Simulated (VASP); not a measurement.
# KAlO3 (Pm-3m) in VASP: a series of runs

Aim: see how the results for KAlO3 move with the level of theory and the settings. Levels: PBEsol, LDA, BLYP. Tasks: single point.

Everything below comes from runs of VASP 6.6.1. Logs are shortened: lines on timing, memory, paths and dates and some standing lists are left out, and cuts for length are marked.

## (1) The cell of the first run

The structure is cubic, space group Pm-3m (No. 221). The conventional cell has a = 3.867 Å, b = 3.867 Å, c = 3.867 Å, α = 90.00°, β = 90.00°, γ = 90.00°. K (site symmetry m-3m) has 12 O at 2.73 Å and 8 Al at 3.35 Å within 3.6 Å. Within 2.6 Å of Al (site symmetry m-3m) lie 6 O at 1.93 Å. O (site symmetry 4/mmm) has 2 Al at 1.93 Å within 2.6 Å.

## (2) Single point, PBEsol

Contents of INCAR:

```
PREC = Accurate
ENCUT = 600
EDIFF = 1E-6
ISMEAR = -1
SIGMA = 0.3
LREAL = False
LASPH = True
NELM = 120
ALGO = Normal
ISIF = 2
LWAVE = False
LCHARG = False
GGA = PS
NBANDS = 23
GGA_COMPAT = False
```

Contents of KPOINTS:

```
regular mesh
0
Gamma
  4 4 4
```

Contents of POSCAR:

```
KAlO3
1.0
    3.8670140000      0.0000000000      0.0000000000
    0.0000000000      3.8670140000      0.0000000000
    0.0000000000      0.0000000000      3.8670140000
K Al O
1 1 3
Direct
    0.0000000000      0.0000000000      0.0000000000
    0.5000000000      0.5000000000      0.5000000000
    0.5000000000      0.5000000000      0.0000000000
    0.0000000000      0.5000000000      0.5000000000
    0.5000000000      0.0000000000      0.5000000000
```

Potentials or basis: VASP PAW PBE potentials, release 64 (K_sv, Al, O).

On the command line:

```
$ cat potpaw_PBE.64/K_sv/POTCAR potpaw_PBE.64/Al/POTCAR potpaw_PBE.64/O/POTCAR > POTCAR
$ mpirun -np 1 vasp_std > vasp.out
```

OUTCAR:

```text
PREC = Accurate
   ENCUT = 600
   EDIFF = 1E-6
   ISMEAR = -1
   LREAL = False
   LASPH = True
   NELM = 120
   ISIF = 2
   GGA = PS

 ion  position               nearest neighbor table
   1  0.000  0.000  0.000-   3 2.73   4 2.73   5 2.73   4 2.73   5 2.73   3 2.73   4 2.73   4 2.73
                             3 2.73   5 2.73   5 2.73   3 2.73   2 3.35   2 3.35   2 3.35   2 3.35
   2  0.500  0.500  0.500-   3 1.93   4 1.93   5 1.93   3 1.93   5 1.93   4 1.93   1 3.35   1 3.35
                             1 3.35   1 3.35   1 3.35   1 3.35   1 3.35   1 3.35
   3  0.500  0.500  0.000-   2 1.93   2 1.93   1 2.73   1 2.73   1 2.73   1 2.73
   4  0.000  0.500  0.500-   2 1.93   2 1.93   1 2.73   1 2.73   1 2.73   1 2.73
   5  0.500  0.000  0.500-   2 1.93   2 1.93   1 2.73   1 2.73   1 2.73   1 2.73

  LATTYP: Found a simple cubic cell.
 ALAT       =     3.8670140000

  Lattice vectors:

 A1 = (   3.8670140000,   0.0000000000,   0.0000000000)
 A2 = (   0.0000000000,   3.8670140000,   0.0000000000)
 A3 = (   0.0000000000,   0.0000000000,   3.8670140000)

Analysis of symmetry for initial positions (statically):
=====================================================================
 Subroutine PRICEL returns:
 Original cell was already a primitive cell.

 Routine SETGRP: Setting up the symmetry group for a
 simple cubic supercell.

 Subroutine GETGRP returns: Found 48 space group operations
 (whereof 48 operations were pure point group operations)
 out of a pool of 48 trial point group operations.

The static configuration has the point symmetry O_h .

Analysis of symmetry for dynamics (positions and initial velocities):
=====================================================================
 Subroutine PRICEL returns:
 Original cell was already a primitive cell.

 Routine SETGRP: Setting up the symmetry group for a
 simple cubic supercell.

 Subroutine GETGRP returns: Found 48 space group operations
 (whereof 48 operations were pure point group operations)
 out of a pool of 48 trial point group operations.

The dynamic configuration has the point symmetry O_h .

 Subroutine INISYM returns: Found 48 space group operations
 (whereof 48 operations are pure point group operations),
 and found     1 'primitive' translations

----------------------------------------------------------------------------------------

                                     Primitive cell

  volume of cell :      57.8265

  direct lattice vectors                    reciprocal lattice vectors
     3.867014000  0.000000000  0.000000000     0.258597460  0.000000000  0.000000000
     0.000000000  3.867014000  0.000000000     0.000000000  0.258597460  0.000000000
     0.000000000  0.000000000  3.867014000     0.000000000  0.000000000  0.258597460

  length of vectors
     3.867014000  3.867014000  3.867014000     0.258597460  0.258597460  0.258597460

  position of ions in fractional coordinates (direct lattice)
     0.000000000  0.000000000  0.000000000
     0.500000000  0.500000000  0.500000000
     0.500000000  0.500000000  0.000000000
     0.000000000  0.500000000  0.500000000
     0.500000000  0.000000000  0.500000000

  ion indices of the primitive-cell ions
   primitive index   ion index
                 1           1
                 2           2
                 3           3
                 4           4
                 5           5

----------------------------------------------------------------------------------------

 KPOINTS: regular mesh

Automatic generation of k-mesh.
 Grid dimensions read from file:
 generate k-points for:    4    4    4

 Generating k-lattice:

  Cartesian coordinates                     Fractional coordinates (reciprocal lattice)
     0.064649365  0.000000000  0.000000000     0.250000000  0.000000000  0.000000000
     0.000000000  0.064649365  0.000000000     0.000000000  0.250000000  0.000000000
     0.000000000  0.000000000  0.064649365     0.000000000  0.000000000  0.250000000

  Length of vectors
     0.064649365  0.064649365  0.064649365

  Shift w.r.t. Gamma in fractional coordinates (k-lattice)
     0.000000000  0.000000000  0.000000000

 Subroutine IBZKPT returns following result:
 ===========================================

 Found     10 irreducible k-points:

 Following reciprocal coordinates:
            Coordinates               Weight
  0.000000  0.000000  0.000000      1.000000
  0.250000  0.000000  0.000000      6.000000
  0.500000  0.000000  0.000000      3.000000
  0.250000  0.250000  0.000000     12.000000
  0.500000  0.250000  0.000000     12.000000
  0.500000  0.500000  0.000000      3.000000
  0.250000  0.250000  0.250000      8.000000
  0.500000  0.250000  0.250000     12.000000
  0.500000  0.500000  0.250000      6.000000
  0.500000  0.500000  0.500000      1.000000
   k-points           NKPTS =     10   k-points in BZ     NKDIM =     10   number of bands    NBANDS=     23
   number of dos      NEDOS =    301   number of ions     NIONS =      5
   total plane-waves  NPLWV =  32768
   dimension x,y,z NGX =    32 NGY =   32 NGZ =   32
   dimension x,y,z NGXF=    64 NGYF=   64 NGZF=   64
   ions per type =               1   1   3
   NGX,Y,Z   is equivalent  to a cutoff of  13.76, 13.76, 13.76 a.u.
   NGXF,Y,Z  is equivalent  to a cutoff of  27.51, 27.51, 27.51 a.u.
 SYSTEM =  unknown system
   PREC   = accura    normal or accurate (medium, high low for compatibility)
   ISTART =      0    job   : 0-new  1-cont  2-samecut
   ICHARG =      2    charge: 1-file 2-atom 10-const
   ISPIN  =      1    spin polarized calculation?
   LNONCOLLINEAR =      F non collinear calculations
   LSORBIT =      F    spin-orbit coupling
   LASPH  =      T    aspherical Exc in radial PAW
   ENCUT  =  600.0 eV  44.10 Ry    6.64 a.u.   7.72  7.72  7.72*2*pi/ulx,y,z
   NELM   =    120;   NELMIN=  2; NELMDL= -5     # of ELM steps
   EDIFF  = 0.1E-05   stopping-criterion for ELM
   LREAL  =      F    real-space projection
   EDIFFG = 0.1E-04   stopping-criterion for IOM
   NSW    =      0    number of steps for IOM
   IBRION =     -1    ionic relax: 0-MD 1-quasi-New 2-CG
   NFREE  =      0    steps in history (QN), initial steepest desc. (CG)
   ISIF   =      2    stress and relaxation
   ISYM   =      2    0-nonsym 1-usesym 2-fastsym
   POTIM  = 0.5000    time-step for ionic-motion
   TEBEG  =    0.0;   TEEND  =   0.0 temperature during run
   PSTRESS=    0.0 pullay stress
   NELECT =      30.0000    total number of electrons
   NUPDOWN=      -1.0000    fix difference up-down
   EMIN   =  10.00;   EMAX   =-10.00  energy-range for DOS
   EFERMI =   0.00;   METHOD = LEGACY
   ISMEAR =    -1;   SIGMA  =   0.30  broadening in eV -4-tet -1-fermi 0-gaus
   EFERMI_NEDOS =   21; number of points for ismear=-14 and -15
   IALGO  =     38    algorithm
   IMIX   =      4    mixing-type and parameters
     AMIX     =   0.40;   BMIX     =  1.00
     AMIX_MAG =   1.60;   BMIX_MAG =  1.00
  volume/ion in A,a.u.               =      11.57        78.05
  Fermi-wavevector in a.u.,A,eV,Ry     =   1.315445  2.485831 23.543476  1.730397
  Thomas-Fermi vector in A             =   2.445628
   LORBIT       =      0    0 simple, 1 ext, 2 COOP (PROOUT), +10 PAW based schemes
   GGA     = PS    functional components
   LHFCALC =     F    Hartree Fock is set to
   AEXX    =    0.0000 exact exchange contribution
   IVDW    =     0    specifies the selected vdW correction
   LEPSILON=     F    determine dielectric tensor
   LRPA    =     F    only Hartree local field effects (RPA)
 non-spin polarized calculation
  energy-cutoff  :      600.00
  volume of cell :       57.83
 maximum number of plane-waves:      1956
 NGX is ok and might be reduce to    32
   NGX = 15   NGY = 15   NGZ = 15

 number of electron      29.9999987 magnetization

 Free energy of the ion-electron system (eV)
  ---------------------------------------------------
  ext. energy  EPLUGINS =         0.00000000
  ---------------------------------------------------
  free energy    TOTEN  =       -29.77475228 eV

  energy without entropy =      -28.71346065  energy(sigma->0) =      -29.24410647

 E-fermi :   1.6889     XC(G=0): -10.8399

 val. band max:        1.6421811739   @ k =   0.5000   0.2500   0.0000
 cond. band min:       1.7482384564   @ k =   0.5000   0.2500   0.2500
 fundamental gap:      0.1060572825
 Fermi energy:         1.6888915171

 k-point     1 :       0.0000    0.0000    0.0000
  band No.  band energies     occupation
      1     -24.6590      2.00000
      2     -15.8600      2.00000
      3     -13.9782      2.00000
      4     -13.9782      2.00000
      5      -8.3259      2.00000
      6      -8.3259      2.00000
[... 15 lines left out ...]
     22      12.0984      0.00000
     23      12.0984      0.00000

 k-point     2 :       0.2500    0.0000    0.0000
  band No.  band energies     occupation
      1     -24.6386      2.00000
      2     -15.7206      2.00000
      3     -14.2636      2.00000
      4     -13.9620      2.00000
      5      -8.2706      2.00000
      6      -8.2706      2.00000
[... 15 lines left out ...]
     22      12.9485      0.00000
     23      12.9485      0.00000

 k-point     3 :       0.5000    0.0000    0.0000
  band No.  band energies     occupation
      1     -24.6179      2.00000
      2     -15.5197      2.00000
      3     -14.5992      2.00000
      4     -13.9457      2.00000
      5      -8.2136      2.00000
      6      -8.2136      2.00000
[... 15 lines left out ...]
     22      13.9932      0.00000
     23      14.5535      0.00000

 k-point     4 :       0.2500    0.2500    0.0000
  band No.  band energies     occupation
      1     -24.6206      2.00000
      2     -15.5491      2.00000
      3     -14.3542      2.00000
      4     -14.1110      2.00000
      5      -8.2771      2.00000
      6      -8.2225      2.00000
[... 15 lines left out ...]
     22      13.4296      0.00000
     23      13.5894      0.00000

 k-point     5 :       0.5000    0.2500    0.0000
  band No.  band energies     occupation
      1     -24.6024      2.00000
      2     -15.2812      2.00000
      3     -14.6411      2.00000
      4     -14.1552      2.00000
      5      -8.2459      2.00000
      6      -8.1731      2.00000
[... 15 lines left out ...]
     22      13.9276      0.00000
     23      14.7832      0.00000

 k-point     6 :       0.5000    0.5000    0.0000
  band No.  band energies     occupation
      1     -24.5867      2.00000
      2     -14.7275      2.00000
      3     -14.6838      2.00000
      4     -14.6838      2.00000
      5      -8.2716      2.00000
      6      -8.2716      2.00000
[... 15 lines left out ...]
     22      13.8931      0.00000
     23      14.3049      0.00000

 k-point     7 :       0.2500    0.2500    0.2500
  band No.  band energies     occupation
      1     -24.6046      2.00000
      2     -15.3745      2.00000
      3     -14.3128      2.00000
      4     -14.3128      2.00000
      5      -8.3454      2.00000
      6      -8.3454      2.00000
[... 15 lines left out ...]
     22      13.3199      0.00000
     23      14.4883      0.00000

 k-point     8 :       0.5000    0.2500    0.2500
  band No.  band energies     occupation
      1     -24.5886      2.00000
      2     -15.0825      2.00000
      3     -14.6321      2.00000
      4     -14.2705      2.00000
      5      -8.4159      2.00000
      6      -8.3103      2.00000
[... 15 lines left out ...]
     22      14.0277      0.00000
     23      15.1666      0.00000

 k-point     9 :       0.5000    0.5000    0.2500
  band No.  band energies     occupation
      1     -24.5748      2.00000
      2     -14.6465      2.00000
      3     -14.6241      2.00000
      4     -14.6241      2.00000
      5      -8.4425      2.00000
      6      -8.4425      2.00000
[... 15 lines left out ...]
     22      14.9101      0.00000
     23      15.4542      0.00000

 k-point    10 :       0.5000    0.5000    0.5000
  band No.  band energies     occupation
      1     -24.5628      2.00000
      2     -14.5621      2.00000
      3     -14.5621      2.00000
      4     -14.5621      2.00000
      5      -8.6128      2.00000
      6      -8.6128      2.00000
[... 15 lines left out ...]
     22      14.9363      0.00000
     23      15.6619      0.00000

------------------------ aborting loop because EDIFF is reached ----------------------------------------

  FORCE on cell =-STRESS in cart. coord.  units (eV):
  Direction    XX          YY          ZZ          XY          YZ          ZX
  --------------------------------------------------------------------------------------
  -------------------------------------------------------------------------------------
  Total       -1.6408270     -1.6408270     -1.6408270     -0.0000000      0.0000000      0.0000000
  in kB      -45.4617482    -45.4617482    -45.4617482     -0.0000000      0.0000000      0.0000000
  external PRESSURE =     -45.4617482 kB  Pullay stress =       0.0000000 kB

 VOLUME and BASIS-vectors are now :
 -----------------------------------------------------------------------------
  energy-cutoff  :      600.00
  volume of cell :       57.83
      direct lattice vectors                 reciprocal lattice vectors
     3.867014000  0.000000000  0.000000000     0.258597460  0.000000000  0.000000000
     0.000000000  3.867014000  0.000000000     0.000000000  0.258597460  0.000000000
     0.000000000  0.000000000  3.867014000     0.000000000  0.000000000  0.258597460

 POSITION                                       TOTAL-FORCE (eV/Angst)
 -----------------------------------------------------------------------------------
      0.00000      0.00000      0.00000         0.000000      0.000000      0.000000
      1.93351      1.93351      1.93351         0.000000      0.000000      0.000000
      1.93351      1.93351      0.00000         0.000000      0.000000      0.000000
      0.00000      1.93351      1.93351         0.000000      0.000000      0.000000
      1.93351      0.00000      1.93351         0.000000      0.000000      0.000000
 -----------------------------------------------------------------------------------
    total drift:                                0.000000     -0.000000     -0.000000

  FREE ENERGIE OF THE ION-ELECTRON SYSTEM (eV)
  ---------------------------------------------------
  free  energy   TOTEN  =       -29.7747522842 eV

  energy  without entropy=      -28.7134606524  energy(sigma->0) =      -29.24410647
```

It took 17 s on 1 thread of Intel Xeon Platinum 8259CL at 2.50GHz (Skylake/Cascade Lake), shared host; peak memory 0.18 GiB.

Results:

| Property | Result |
| --- | --- |
| Free energy | -29.7748 eV |
| Pressure | -4.5 GPa |
| Band gap on the k mesh | zero (bands 15 and 16 overlap by 0.93 eV) |

Caveat: the k points lie up to 0.41 Å⁻¹ apart, too coarse for converged energies and pressures of a metal; so wide a smearing shifts energies and pressures; the PAW data sets were made with another functional, which shifts forces and pressure a little.

## (3) Single point, LDA

INCAR: that of step 2 with these lines changed.

```diff
@@ -12,3 +12,2 @@
 LCHARG = False
-GGA = PS
 NBANDS = 23
```

Contents of KPOINTS:

```
Automatic mesh
0
Gamma
  4 4 4
```

POSCAR is that of step 2.

Potentials or basis: VASP PAW LDA potentials, release 64 (K_sv, Al, O).

On the command line:

```
$ cat potpaw_LDA.64/K_sv/POTCAR potpaw_LDA.64/Al/POTCAR potpaw_LDA.64/O/POTCAR > POTCAR
$ mpirun -np 1 vasp_std > vasp.out
```

Wall time 12 s (1 thread of Intel Xeon Platinum 8259CL at 2.50GHz (Skylake/Cascade Lake), shared host); peak memory 0.16 GiB.

The run converged. Its results:

- Free energy: -31.6776 eV
- Pressure: -9.3 GPa
- Band gap on the k mesh: zero (bands 15 and 16 overlap by 0.94 eV)

Levels at points of the mesh, in eV from the Fermi level:
```
           k point  band 12  band 13  band 14  band 15  band 16  band 17  band 18  band 19  band 20  band 21
(0.00, 0.00, 0.00)    -0.60    -0.60    -0.07    -0.07    -0.07     6.41     8.61     8.61     9.45    10.32
(0.50, 0.00, 0.00)    -1.13    -1.07    -1.07    -0.47    -0.47     9.14    10.08    10.17    11.49    12.22
(0.50, 0.50, 0.00)    -1.43    -1.38    -1.04    -1.04     0.42    10.60    11.23    11.80    11.80    12.12
(0.50, 0.50, 0.50)    -1.36    -1.36     0.46     0.46     0.46     9.09     9.09     9.09    12.48    13.16
```

Caveat: the k points lie up to 0.41 Å⁻¹ apart, too coarse for converged energies and pressures of a metal; so wide a smearing shifts energies and pressures.

## (4) Single point, BLYP

Contents of INCAR:

```
PREC = Accurate ; ENCUT = 600
EDIFF = 1E-6 ; ISMEAR = -1
SIGMA = 0.3 ; LREAL = False
LASPH = True ; NELM = 120
ALGO = Normal ; ISIF = 2
LWAVE = False ; LCHARG = False
GGA = B5 ; ALDAX = 1.0
AGGAX = 1.0 ; AGGAC = 1.0
ALDAC = 0.0 ; NBANDS = 23
GGA_COMPAT = False
```

Contents of KPOINTS:

```
regular mesh
0
Gamma
  4 4 4
```

POSCAR is that of step 3.

Potentials or basis: VASP PAW PBE potentials, release 64 (K_sv, Al, O).

On the command line:

```
$ cat potpaw_PBE.64/K_sv/POTCAR potpaw_PBE.64/Al/POTCAR potpaw_PBE.64/O/POTCAR > POTCAR
$ mpirun -np 1 vasp_std > vasp.out
```

Wall time 29 s (1 thread of Intel Xeon Platinum 8259CL at 2.50GHz (Skylake/Cascade Lake), shared host); peak memory 0.18 GiB.

It converged, with:

```
Free energy            : -27.1105 eV
Pressure               : 3.1 GPa
Band gap on the k mesh : zero (bands 15 and 16 overlap by 0.92 eV)
```

Levels at points of the mesh, in eV from the Fermi level:
| k point | band 14 | band 15 | band 16 | band 17 | band 18 | band 19 |
| --- | --- | --- | --- | --- | --- | --- |
| (0.00, 0.00, 0.00) | -0.09 | -0.09 | -0.09 | 6.67 | 8.99 | 8.99 |
| (0.50, 0.00, 0.00) | -1.03 | -0.48 | -0.48 | 9.36 | 10.43 | 10.47 |
| (0.50, 0.50, 0.00) | -1.01 | -1.01 | 0.40 | 10.80 | 11.46 | 12.19 |
| (0.50, 0.50, 0.50) | 0.44 | 0.44 | 0.44 | 9.43 | 9.43 | 9.43 |

Caveat: the k points lie up to 0.41 Å⁻¹ apart, too coarse for converged energies and pressures of a metal; so wide a smearing shifts energies and pressures; the PAW data sets were made with another functional, which shifts forces and pressure a little.

## (5) The runs side by side

```csv
level,potentials or basis,gap on the mesh (eV),pressure (GPa)
PBEsol,"VASP PAW PBE potentials, release 64 (K_sv, Al, O)",none,-4.5
LDA,"VASP PAW LDA potentials, release 64 (K_sv, Al, O)",none,-9.3
BLYP,"VASP PAW PBE potentials, release 64 (K_sv, Al, O)",none,3.1
```

Alike in all rows: task single point; no spin polarisation; cell as given; k mesh 4 × 4 × 4; cutoff (eV) 600; smearing fermi-dirac 0.3 eV.

Caveats: all runs use coarse meshes; so wide a smearing shifts energies and pressures; the PAW data sets were made with another functional, which shifts forces and pressure a little (at least some runs).

Total energies depend on the potentials used, so only differences within one code and one set of settings carry meaning.
